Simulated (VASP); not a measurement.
# CrB4 (Pnnm) in VASP: single point with PBEsol

Aim: the single point of CrB4 with PBEsol.

Program: VASP 6.6.1. These are calculated values, not measurements. Logs are shortened: lines on timing, memory, paths and dates and some standing lists are left out, and cuts for length are marked.

### Step 1. The cell of the first run

It takes space group Pnnm (No. 58, orthorhombic). Conventional cell: a = 4.682 Å, b = 5.448 Å, c = 2.827 Å, α = 90.00°, β = 90.00°, γ = 90.00°. Within 2.7 Å of Cr (site symmetry 2/m) lie 12 B at 2.04 to 2.24 Å. B (site symmetry m) has 5 B at 1.72 to 2.10 Å and 3 Cr at 2.15 to 2.24 Å within 2.3 Å. B (site symmetry m) has 4 B at 1.72 to 1.84 Å and 3 Cr at 2.04 to 2.15 Å within 2.3 Å.

### Step 2. Single point, PBEsol

Contents of INCAR:

```
  PREC = Accurate
  ENCUT = 520
  EDIFF = 1E-6
  ISMEAR = 0
  SIGMA = 0.1
  LREAL = False
  LASPH = True
  NELM = 60
  ALGO = Normal
  ISIF = 2
  LWAVE = False
  LCHARG = False
  GGA = PS
  NBANDS = 35
```

Contents of KPOINTS:

```
regular mesh
0
Gamma
  8 8 12
```

Contents of POSCAR:

```
CrB4
1.0
    4.6815104446      0.0000000000      0.0000000000
    0.0000000000      5.4478359374      0.0000000000
    0.0000000000      0.0000000000      2.8269574683
Cr B
2 8
Direct
    0.5000000000      0.5000000000      0.5000000000
    0.0000000000      0.0000000000      0.0000000000
    0.6634746237      0.8681034483      0.5000000000
    0.3365253763      0.1318965517      0.5000000000
    0.1634746237      0.6318965517      0.0000000000
    0.8365253763      0.3681034483      0.0000000000
    0.7255030678      0.1800694097      0.5000000000
    0.2744969322      0.8199305903      0.5000000000
    0.2255030678      0.3199305903      0.0000000000
    0.7744969322      0.6800694097      0.0000000000
```

Potentials or basis: VASP PAW PBE potentials, release 64 (Cr_pv, B).

Launch:

```bash
$ cat potpaw_PBE.64/Cr_pv/POTCAR potpaw_PBE.64/B/POTCAR > POTCAR
$ mpirun -np 1 vasp_std > vasp.out
```

OUTCAR:

```text
PREC = Accurate
   ENCUT = 520
   EDIFF = 1E-6
   ISMEAR = 0
   LREAL = False
   LASPH = True
   NELM = 60
   ISIF = 2
   GGA = PS

 ion  position               nearest neighbor table
   1  0.500  0.500  0.500-   7 2.04   8 2.04   3 2.15   4 2.15   9 2.15  10 2.15   9 2.15  10 2.15
                             5 2.24   6 2.24   5 2.24   6 2.24
   2  0.000  0.000  0.000-   9 2.04  10 2.04   5 2.15   6 2.15   7 2.15   8 2.15   7 2.15   8 2.15
                             3 2.24   4 2.24   3 2.24   4 2.24
   3  0.663  0.868  0.500-   7 1.72  10 1.82  10 1.82   8 1.84   4 2.10   1 2.15   2 2.24   2 2.24

   4  0.337  0.132  0.500-   8 1.72   9 1.82   9 1.82   7 1.84   3 2.10   1 2.15   2 2.24   2 2.24

   5  0.163  0.632  0.000-   9 1.72   8 1.82   8 1.82  10 1.84   6 2.10   2 2.15   1 2.24   1 2.24

   6  0.837  0.368  0.000-  10 1.72   7 1.82   7 1.82   9 1.84   5 2.10   2 2.15   1 2.24   1 2.24

   7  0.726  0.180  0.500-   3 1.72   6 1.82   6 1.82   4 1.84   1 2.04   2 2.15   2 2.15
   8  0.274  0.820  0.500-   4 1.72   5 1.82   5 1.82   3 1.84   1 2.04   2 2.15   2 2.15
   9  0.226  0.320  0.000-   5 1.72   4 1.82   4 1.82   6 1.84   2 2.04   1 2.15   1 2.15
  10  0.774  0.680  0.000-   6 1.72   3 1.82   3 1.82   5 1.84   2 2.04   1 2.15   1 2.15

  LATTYP: Found a simple orthorhombic cell.
 ALAT       =     2.8269574683
 B/A-ratio  =     1.6560243644
 C/A-ratio  =     1.9271021933

  Lattice vectors:

 A1 = (   0.0000000000,   0.0000000000,   2.8269574683)
 A2 = (   4.6815104446,   0.0000000000,   0.0000000000)
 A3 = (   0.0000000000,   5.4478359374,   0.0000000000)

Analysis of symmetry for initial positions (statically):
=====================================================================
 Subroutine PRICEL returns:
 Original cell was already a primitive cell.

 Routine SETGRP: Setting up the symmetry group for a
 simple orthorhombic supercell.

 Subroutine GETGRP returns: Found  8 space group operations
 (whereof  4 operations were pure point group operations)
 out of a pool of  8 trial point group operations.

The static configuration has the point symmetry C_2h.
 The point group associated with its full space group is D_2h.

Analysis of symmetry for dynamics (positions and initial velocities):
=====================================================================
 Subroutine PRICEL returns:
 Original cell was already a primitive cell.

 Routine SETGRP: Setting up the symmetry group for a
 simple orthorhombic supercell.

 Subroutine GETGRP returns: Found  8 space group operations
 (whereof  4 operations were pure point group operations)
 out of a pool of  8 trial point group operations.

The dynamic configuration has the point symmetry C_2h.
 The point group associated with its full space group is D_2h.

 Subroutine INISYM returns: Found  8 space group operations
 (whereof  4 operations are pure point group operations),
 and found     1 'primitive' translations

----------------------------------------------------------------------------------------

                                     Primitive cell

  volume of cell :      72.0990

  direct lattice vectors                    reciprocal lattice vectors
     4.681510445  0.000000000  0.000000000     0.213606273  0.000000000  0.000000000
     0.000000000  5.447835937  0.000000000     0.000000000  0.183559125  0.000000000
     0.000000000  0.000000000  2.826957468     0.000000000  0.000000000  0.353737193

  length of vectors
     4.681510445  5.447835937  2.826957468     0.213606273  0.183559125  0.353737193

  position of ions in fractional coordinates (direct lattice)
     0.500000000  0.500000000  0.500000000
     0.000000000  0.000000000  0.000000000
     0.663474624  0.868103448  0.500000000
     0.336525376  0.131896552  0.500000000
     0.163474624  0.631896552  0.000000000
     0.836525376  0.368103448  0.000000000
     0.725503068  0.180069410  0.500000000
     0.274496932  0.819930590  0.500000000
     0.225503068  0.319930590  0.000000000
     0.774496932  0.680069410  0.000000000

  ion indices of the primitive-cell ions
   primitive index   ion index
                 1           1
                 2           2
                 3           3
                 4           4
                 5           5
                 6           6
                 7           7
                 8           8
                 9           9
                10          10

----------------------------------------------------------------------------------------

 KPOINTS: regular mesh

Automatic generation of k-mesh.
 Grid dimensions read from file:
 generate k-points for:    8    8   12

 Generating k-lattice:

  Cartesian coordinates                     Fractional coordinates (reciprocal lattice)
     0.026700784  0.000000000  0.000000000     0.125000000  0.000000000  0.000000000
     0.000000000  0.022944891  0.000000000     0.000000000  0.125000000  0.000000000
     0.000000000  0.000000000  0.029478099     0.000000000  0.000000000  0.083333333

  Length of vectors
     0.026700784  0.022944891  0.029478099

  Shift w.r.t. Gamma in fractional coordinates (k-lattice)
     0.000000000  0.000000000  0.000000000

 Subroutine IBZKPT returns following result:
 ===========================================

 Found    175 irreducible k-points:

 Following reciprocal coordinates:
            Coordinates               Weight
  0.000000  0.000000  0.000000      1.000000
  0.125000  0.000000  0.000000      2.000000
  0.250000  0.000000  0.000000      2.000000
  0.375000  0.000000  0.000000      2.000000
  0.500000  0.000000  0.000000      1.000000
  0.000000  0.125000  0.000000      2.000000
[... 16 lines left out ...]
  0.250000  0.500000  0.000000      2.000000
  0.375000  0.500000  0.000000      2.000000
 [... further k-points ...]
   k-points           NKPTS =    175   k-points in BZ     NKDIM =    175   number of bands    NBANDS=     35
   number of dos      NEDOS =    301   number of ions     NIONS =     10
   total plane-waves  NPLWV =  36288
   dimension x,y,z NGX =    36 NGY =   42 NGZ =   24
   dimension x,y,z NGXF=    72 NGYF=   84 NGZF=   48
   ions per type =               2   8
   NGX,Y,Z   is equivalent  to a cutoff of  12.78, 12.82, 14.11 a.u.
   NGXF,Y,Z  is equivalent  to a cutoff of  25.57, 25.63, 28.23 a.u.
 SYSTEM =  unknown system
   PREC   = accura    normal or accurate (medium, high low for compatibility)
   ISTART =      0    job   : 0-new  1-cont  2-samecut
   ICHARG =      2    charge: 1-file 2-atom 10-const
   ISPIN  =      1    spin polarized calculation?
   LNONCOLLINEAR =      F non collinear calculations
   LSORBIT =      F    spin-orbit coupling
   LASPH  =      T    aspherical Exc in radial PAW
   ENCUT  =  520.0 eV  38.22 Ry    6.18 a.u.   8.70 10.13  5.26*2*pi/ulx,y,z
   NELM   =     60;   NELMIN=  2; NELMDL= -5     # of ELM steps
   EDIFF  = 0.1E-05   stopping-criterion for ELM
   LREAL  =      F    real-space projection
   EDIFFG = 0.1E-04   stopping-criterion for IOM
   NSW    =      0    number of steps for IOM
   IBRION =     -1    ionic relax: 0-MD 1-quasi-New 2-CG
   NFREE  =      0    steps in history (QN), initial steepest desc. (CG)
   ISIF   =      2    stress and relaxation
   ISYM   =      2    0-nonsym 1-usesym 2-fastsym
   POTIM  = 0.5000    time-step for ionic-motion
   TEBEG  =    0.0;   TEEND  =   0.0 temperature during run
   PSTRESS=    0.0 pullay stress
   NELECT =      48.0000    total number of electrons
   NUPDOWN=      -1.0000    fix difference up-down
   EMIN   =  10.00;   EMAX   =-10.00  energy-range for DOS
   EFERMI =   0.00;   METHOD = LEGACY
   ISMEAR =     0;   SIGMA  =   0.10  broadening in eV -4-tet -1-fermi 0-gaus
   EFERMI_NEDOS =   21; number of points for ismear=-14 and -15
   IALGO  =     38    algorithm
   IMIX   =      4    mixing-type and parameters
     AMIX     =   0.40;   BMIX     =  1.00
     AMIX_MAG =   1.60;   BMIX_MAG =  1.00
  volume/ion in A,a.u.               =       7.21        48.65
  Fermi-wavevector in a.u.,A,eV,Ry     =   1.429482  2.701330 27.802416  2.043420
  Thomas-Fermi vector in A             =   2.549431
   LORBIT       =      0    0 simple, 1 ext, 2 COOP (PROOUT), +10 PAW based schemes
   GGA     = PS    functional components
   LHFCALC =     F    Hartree Fock is set to
   AEXX    =    0.0000 exact exchange contribution
   IVDW    =     0    specifies the selected vdW correction
   LEPSILON=     F    determine dielectric tensor
   LRPA    =     F    only Hartree local field effects (RPA)
 non-spin polarized calculation
 Gauss-broadening in eV      SIGMA  =   0.10
  energy-cutoff  :      520.00
  volume of cell :       72.10
 maximum number of plane-waves:      1968
 NGX is ok and might be reduce to    36
   NGX = 17   NGY = 21   NGZ = 11

 number of electron      48.0000004 magnetization

 Free energy of the ion-electron system (eV)
  ---------------------------------------------------
  ext. energy  EPLUGINS =         0.00000000
  ---------------------------------------------------
  free energy    TOTEN  =       -80.34196065 eV

  energy without entropy =      -80.33735753  energy(sigma->0) =      -80.33965909

 E-fermi :   8.9713     XC(G=0): -12.9872

 val. band max:        8.9557304813   @ k =   0.2500   0.1250   0.0833
 cond. band min:       8.9753627399   @ k =   0.2500   0.1250   0.0000
 fundamental gap:      0.0196322586
 Fermi energy:         8.9713004635

 k-point     1 :       0.0000    0.0000    0.0000
  band No.  band energies     occupation
      1     -33.9374      2.00000
      2     -33.9336      2.00000
      3     -33.9032      2.00000
      4     -33.9010      2.00000
      5     -33.8972      2.00000
      6     -33.8936      2.00000
[... 27 lines left out ...]
     34      14.4402      0.00000
     35      15.8219      0.00000
[... 843 lines left out ...]
      5     -33.8981      2.00000
      6     -33.8981      2.00000
[... 27 lines left out ...]
     34      15.7452      0.00000
     35      16.5298      0.00000

 [... further k-points ...]

------------------------ aborting loop because EDIFF is reached ----------------------------------------

  FORCE on cell =-STRESS in cart. coord.  units (eV):
  Direction    XX          YY          ZZ          XY          YZ          ZX
  --------------------------------------------------------------------------------------
  -------------------------------------------------------------------------------------
  Total        0.0198721      0.0746927      0.0118590      0.0000000      0.0000000      0.0000000
  in kB        0.4415951      1.6598136      0.2635293      0.0000000      0.0000000      0.0000000
  external PRESSURE =       0.7883126 kB  Pullay stress =       0.0000000 kB

 VOLUME and BASIS-vectors are now :
 -----------------------------------------------------------------------------
  energy-cutoff  :      520.00
  volume of cell :       72.10
      direct lattice vectors                 reciprocal lattice vectors
     4.681510445  0.000000000  0.000000000     0.213606273  0.000000000  0.000000000
     0.000000000  5.447835937  0.000000000     0.000000000  0.183559125  0.000000000
     0.000000000  0.000000000  2.826957468     0.000000000  0.000000000  0.353737193

 POSITION                                       TOTAL-FORCE (eV/Angst)
 -----------------------------------------------------------------------------------
      2.34076      2.72392      1.41348         0.000000      0.000000      0.000000
      0.00000      0.00000      0.00000         0.000000      0.000000      0.000000
      3.10606      4.72929      1.41348        -0.003150      0.000331      0.000000
      1.57545      0.71855      1.41348         0.003150     -0.000331      0.000000
      0.76531      3.44247      0.00000        -0.003150     -0.000331     -0.000000
      3.91620      2.00537      0.00000         0.003150      0.000331      0.000000
      3.39645      0.98099      1.41348         0.003946      0.004799      0.000000
      1.28506      4.46685      1.41348        -0.003946     -0.004799     -0.000000
      1.05569      1.74293      0.00000         0.003946     -0.004799      0.000000
      3.62582      3.70491      0.00000        -0.003946      0.004799     -0.000000
 -----------------------------------------------------------------------------------
    total drift:                                0.000000      0.000000      0.000000

  FREE ENERGIE OF THE ION-ELECTRON SYSTEM (eV)
  ---------------------------------------------------
  free  energy   TOTEN  =       -80.3419606541 eV

  energy  without entropy=      -80.3373575287  energy(sigma->0) =      -80.33965909
```

Wall time 11 min (1 thread of Intel Xeon 8259CL, shared host); peak memory 0.43 GiB.

What came out:

| Item | Value |
| --- | --- |
| Free energy | -80.3420 eV |
| Pressure | 0.1 GPa |
| Largest force | 0.006 eV/Å |
| Band gap on the k mesh | zero (bands 24 and 25 overlap by 0.30 eV) |

Forces in eV/Å, atoms in the order of the input:
```
Cr   0.000  0.000  0.000
Cr   0.000  0.000  0.000
B   -0.003  0.000  0.000
B    0.003  0.000  0.000
B   -0.003  0.000  0.000
B    0.003  0.000  0.000
B    0.004  0.005  0.000
B   -0.004 -0.005  0.000
B    0.004 -0.005  0.000
B   -0.004  0.005  0.000
```

Caveat: the PAW data sets were made with another functional, which shifts forces and pressure a little; the run has no spin polarisation.
